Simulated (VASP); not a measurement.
# TaCo (Pm-3m) in VASP: single point with r2SCAN

Aim: the single point of TaCo with r2SCAN.

Program: VASP 6.6.1. These are calculated values, not measurements. Logs are shortened: lines on timing, memory, paths and dates and some standing lists are left out, and cuts for length are marked.

## Step 1: The cell of the first run

It takes space group Pm-3m (No. 221, cubic). The conventional cell has a = 3.071 Å, b = 3.071 Å, c = 3.071 Å, α = 90.00°, β = 90.00°, γ = 90.00°. Ta (site symmetry m-3m) has 8 Co at 2.66 Å and 6 Ta at 3.07 Å within 3.5 Å. Co (site symmetry m-3m) has 8 Ta at 2.66 Å and 6 Co at 3.07 Å within 3.5 Å.

## Step 2: Single point, r2SCAN, collinear spin, ferromagnetic start

POSCAR reads:

```
TaCo
1.0
    3.0714293033      0.0000000000      0.0000000000
    0.0000000000      3.0714293033      0.0000000000
    0.0000000000      0.0000000000      3.0714293033
Ta Co
1 1
Direct
    0.0000000000      0.0000000000      0.0000000000
    0.5000000000      0.5000000000      0.5000000000
```

INCAR.step1 reads:

```
ALGO     = Normal         # electronic algorithm
EDIFF    = 1E-4           # SCF threshold, eV
ENCUT    = 520            # plane-wave cutoff, eV
GGA      = PE             # functional
ISMEAR   = -1             # smearing method
ISPIN    = 2              # spin polarisation
LASPH    = T              # aspherical terms in the spheres
LCHARG   = F              # write CHGCAR
LMAXMIX  = 4              # l up to which the mixer works
LREAL    = F              # projectors in reciprocal space
LWAVE    = T              # write WAVECAR
MAGMOM   = 0 2.5          # initial moments
NBANDS   = 21             # bands
NELM     = 150            # most SCF steps
PREC     = Accurate       # precision mode
SIGMA    = 0.05           # smearing width, eV
```

INCAR.step2 reads:

```
ALGO     = Normal         # electronic algorithm
EDIFF    = 1E-6           # SCF threshold, eV
ENCUT    = 520            # plane-wave cutoff, eV
ISIF     = 2              # what is computed and relaxed
ISMEAR   = -1             # smearing method
ISPIN    = 2              # spin polarisation
ISTART   = 1            
LASPH    = T              # aspherical terms in the spheres
LCHARG   = F              # write CHGCAR
LMAXMIX  = 4              # l up to which the mixer works
LMIXTAU  = T            
LORBIT   = 11             # projections on sites
LREAL    = F              # projectors in reciprocal space
LWAVE    = F              # write WAVECAR
MAGMOM   = 0 2.5          # initial moments
METAGGA  = R2SCAN         # meta-GGA
NBANDS   = 21             # bands
NELM     = 150            # most SCF steps
PREC     = Accurate       # precision mode
SIGMA    = 0.05           # smearing width, eV
```

KPOINTS reads:

```
k-points
0
Gamma
  7 7 7
```

Potentials or basis: VASP PAW PBE potentials, release 64 (Ta_pv, Co).

Run with:

```
cat potpaw_PBE.64/Ta_pv/POTCAR potpaw_PBE.64/Co/POTCAR > POTCAR
cp INCAR.step1 INCAR
mpirun -np 1 vasp_std > vasp.out
cp INCAR.step2 INCAR
mpirun -np 1 vasp_std > vasp.out
```

OUTCAR:

```text
EDIFF = 1E-6
   ENCUT = 520
   ISIF = 2
   ISMEAR = -1
   ISPIN = 2
   ISTART = 1
   LASPH = T
   LORBIT = 11
   LREAL = F
   METAGGA = R2SCAN
   NELM = 150
   PREC = Accurate

 ion  position               nearest neighbor table
   1  0.000  0.000  0.000-   2 2.66   2 2.66   2 2.66   2 2.66   2 2.66   2 2.66   2 2.66   2 2.66

   2  0.500  0.500  0.500-   1 2.66   1 2.66   1 2.66   1 2.66   1 2.66   1 2.66   1 2.66   1 2.66

  LATTYP: Found a simple cubic cell.
 ALAT       =     3.0714293033

  Lattice vectors:

 A1 = (   3.0714293033,   0.0000000000,   0.0000000000)
 A2 = (   0.0000000000,   3.0714293033,   0.0000000000)
 A3 = (   0.0000000000,   0.0000000000,   3.0714293033)

Analysis of symmetry for initial positions (statically):
=====================================================================
 Subroutine PRICEL returns:
 Original cell was already a primitive cell.

 Routine SETGRP: Setting up the symmetry group for a
 simple cubic supercell.

 Subroutine GETGRP returns: Found 48 space group operations
 (whereof 48 operations were pure point group operations)
 out of a pool of 48 trial point group operations.

The static configuration has the point symmetry O_h .

Analysis of symmetry for dynamics (positions and initial velocities):
=====================================================================
 Subroutine PRICEL returns:
 Original cell was already a primitive cell.

 Routine SETGRP: Setting up the symmetry group for a
 simple cubic supercell.

 Subroutine GETGRP returns: Found 48 space group operations
 (whereof 48 operations were pure point group operations)
 out of a pool of 48 trial point group operations.

The dynamic configuration has the point symmetry O_h .

Analysis of structural, dynamic, and magnetic symmetry:
=====================================================================
 Subroutine PRICEL returns:
 Original cell was already a primitive cell.

 Routine SETGRP: Setting up the symmetry group for a
 simple cubic supercell.

 Subroutine GETGRP returns: Found 48 space group operations
 (whereof 48 operations were pure point group operations)
 out of a pool of 48 trial point group operations.

The overall configuration has the point symmetry O_h .

 Subroutine INISYM returns: Found 48 space group operations
 (whereof 48 operations are pure point group operations),
 and found     1 'primitive' translations

[... 110 lines left out ...]
  volume/ion in A,a.u.               =      14.49        97.77
  Fermi-wavevector in a.u.,A,eV,Ry     =   1.446808  2.734071 28.480451  2.093254
  Thomas-Fermi vector in A             =   2.564835
   LORBIT       =     11    0 simple, 1 ext, 2 COOP (PROOUT), +10 PAW based schemes
   METAGGA = R2SCAN    functional components
   LHFCALC =     F    Hartree Fock is set to
   AEXX    =    0.0000 exact exchange contribution
   IVDW    =     0    specifies the selected vdW correction
   LEPSILON=     F    determine dielectric tensor
   LRPA    =     F    only Hartree local field effects (RPA)
 spin polarized calculation
  energy-cutoff  :      520.00
  volume of cell :       28.97
 maximum number of plane-waves:       800
 NGX is ok and might be reduce to    24
   NGX = 11   NGY = 11   NGZ = 11

 number of electron      20.0000013 magnetization       1.8257957

 Free energy of the ion-electron system (eV)
  ---------------------------------------------------
  ext. energy  EPLUGINS =         0.00000000
  ---------------------------------------------------
  free energy    TOTEN  =       -62.22007875 eV

  energy without entropy =      -62.21434907  energy(sigma->0) =      -62.21721391

 E-fermi :   7.6329     XC(G=0): -14.0885

 val. band max:        7.5759473649   @ k =   0.2857   0.2857   0.0000
 cond. band min:       7.6401063929   @ k =   0.4286   0.2857   0.0000
 fundamental gap:      0.0641590280
 Fermi energy:         7.6329187499

 spin component 1

 k-point     1 :       0.0000    0.0000    0.0000
  band No.  band energies     occupation
      1     -27.8886      1.00000
      2     -27.8886      1.00000
      3     -27.8886      1.00000
      4      -1.6217      1.00000
      5       2.1003      1.00000
      6       2.1004      1.00000
[... 469 lines left out ...]
     20      21.8826      0.00000
     21      21.8826      0.00000
 Fermi energy:         7.6329187499

 spin component 2

 k-point     1 :       0.0000    0.0000    0.0000
  band No.  band energies     occupation
      1     -27.7342      1.00000
      2     -27.7342      1.00000
      3     -27.7342      1.00000
      4      -1.6865      1.00000
      5       3.6807      1.00000
      6       3.6811      1.00000
[... 469 lines left out ...]
     20      22.0971      0.00000
     21      22.0972      0.00000

------------------------ aborting loop because EDIFF is reached ----------------------------------------

  FORCE on cell =-STRESS in cart. coord.  units (eV):
  Direction    XX          YY          ZZ          XY          YZ          ZX
  --------------------------------------------------------------------------------------
  -------------------------------------------------------------------------------------
  Total        0.0482598      0.0482598      0.0482598      0.0000000      0.0000000      0.0000000
  in kB        2.6685449      2.6685449      2.6685449      0.0000000      0.0000000      0.0000000
  external PRESSURE =       2.6685449 kB  Pullay stress =       0.0000000 kB

 VOLUME and BASIS-vectors are now :
 -----------------------------------------------------------------------------
  energy-cutoff  :      520.00
  volume of cell :       28.97
      direct lattice vectors                 reciprocal lattice vectors
     3.071429303  0.000000000  0.000000000     0.325581318  0.000000000  0.000000000
     0.000000000  3.071429303  0.000000000     0.000000000  0.325581318  0.000000000
     0.000000000  0.000000000  3.071429303     0.000000000  0.000000000  0.325581318

 POSITION                                       TOTAL-FORCE (eV/Angst)
 -----------------------------------------------------------------------------------
      0.00000      0.00000      0.00000         0.000000      0.000000      0.000000
      1.53571      1.53571      1.53571         0.000000      0.000000      0.000000
 -----------------------------------------------------------------------------------
    total drift:                                0.000000      0.000000     -0.000000

  FREE ENERGIE OF THE ION-ELECTRON SYSTEM (eV)
  ---------------------------------------------------
  free  energy   TOTEN  =       -62.2200787539 eV

  energy  without entropy=      -62.2143490674  energy(sigma->0) =      -62.21721391

 total charge

# of ion       s       p       d       tot
------------------------------------------
    1        0.379   6.220   2.246   8.845
    2        0.544   0.573   7.219   8.337
--------------------------------------------------
tot          0.923   6.793   9.466  17.182

 magnetization (x)

# of ion       s       p       d       tot
------------------------------------------
    1       -0.000  -0.012   0.193   0.180
    2        0.041   0.008   1.621   1.671
--------------------------------------------------
tot          0.041  -0.005   1.814   1.850
```

OUTCAR.step1:

```text
EDIFF = 1E-4
   ENCUT = 520
   GGA = PE
   ISMEAR = -1
   ISPIN = 2
   LASPH = T
[... 1193 lines left out ...]
 -----------------------------------------------------------------------------------
      0.00000      0.00000      0.00000         0.000000      0.000000      0.000000
      1.53571      1.53571      1.53571         0.000000      0.000000      0.000000
 -----------------------------------------------------------------------------------
    total drift:                                0.000000      0.000000     -0.000000

  FREE ENERGIE OF THE ION-ELECTRON SYSTEM (eV)
  ---------------------------------------------------
  free  energy   TOTEN  =       -19.0933104967 eV

  energy  without entropy=      -19.0814140432  energy(sigma->0) =      -19.08736227
```

Wall time 30 s (1 thread of Intel Xeon 6975P-C (Granite Rapids), shared host); peak memory 0.16 GiB.

What came out:

```
Free energy                                           : -62.2201 eV
Pressure                                              : 0.3 GPa
Net moment                                            : 1.83 μB per cell
Site moments                                          : Ta +0.18; Co +1.67 μB
Valence electrons inside the program's atomic spheres : Ta 8.85; Co 8.34
```

Caveat: the PAW data sets were made with another functional, which shifts forces and pressure a little; spin-orbit coupling is left out, which moves the levels of the heavy elements.
